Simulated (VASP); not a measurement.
A run of VASP 6.6.1:

The input INCAR:

```
  PREC = Accurate
  ENCUT = 520
  EDIFF = 1E-7
  ISMEAR = -1
  SIGMA = 0.05
  LREAL = F
  LASPH = T
  NELM = 100
  ALGO = Normal
  ISIF = 2
  LWAVE = F
  LCHARG = F
  GGA = PE
  NBANDS = 19
```

KPOINTS

```
regular mesh
0
Gamma
  8 8 6
```

Contents of POSCAR:

```
CaPb
1.0
    3.5666355947      0.0000000000      0.0000000000
    0.0000000000      3.5666355947      0.0000000000
    0.0000000000      0.0000000000      4.6275118900
Pb Ca
1 1
Direct
    0.5044320000      0.5022870000      0.5029080000
    0.0113770000     -0.0049250000      0.0008970000
```

Potentials or basis: VASP PAW PBE potentials, release 64 (Pb_d, Ca_sv).

Command:

```bash
$ cat potpaw_PBE.64/Pb_d/POTCAR potpaw_PBE.64/Ca_sv/POTCAR > POTCAR
$ mpirun -np 1 vasp_std > vasp.out
```

Hardware: 1 thread of Intel(R) Xeon(R) Platinum 8375C CPU @ 2.90GHz (Ice Lake), on a shared host.

Q: Estimate the wall time of this run.

A: Wall time 4.3 min on 1 thread of Intel(R) Xeon(R) Platinum 8375C CPU @ 2.90GHz (Ice Lake), on a shared host, peak memory 0.35 GiB. Counts: scf iterations 13, k points 196.
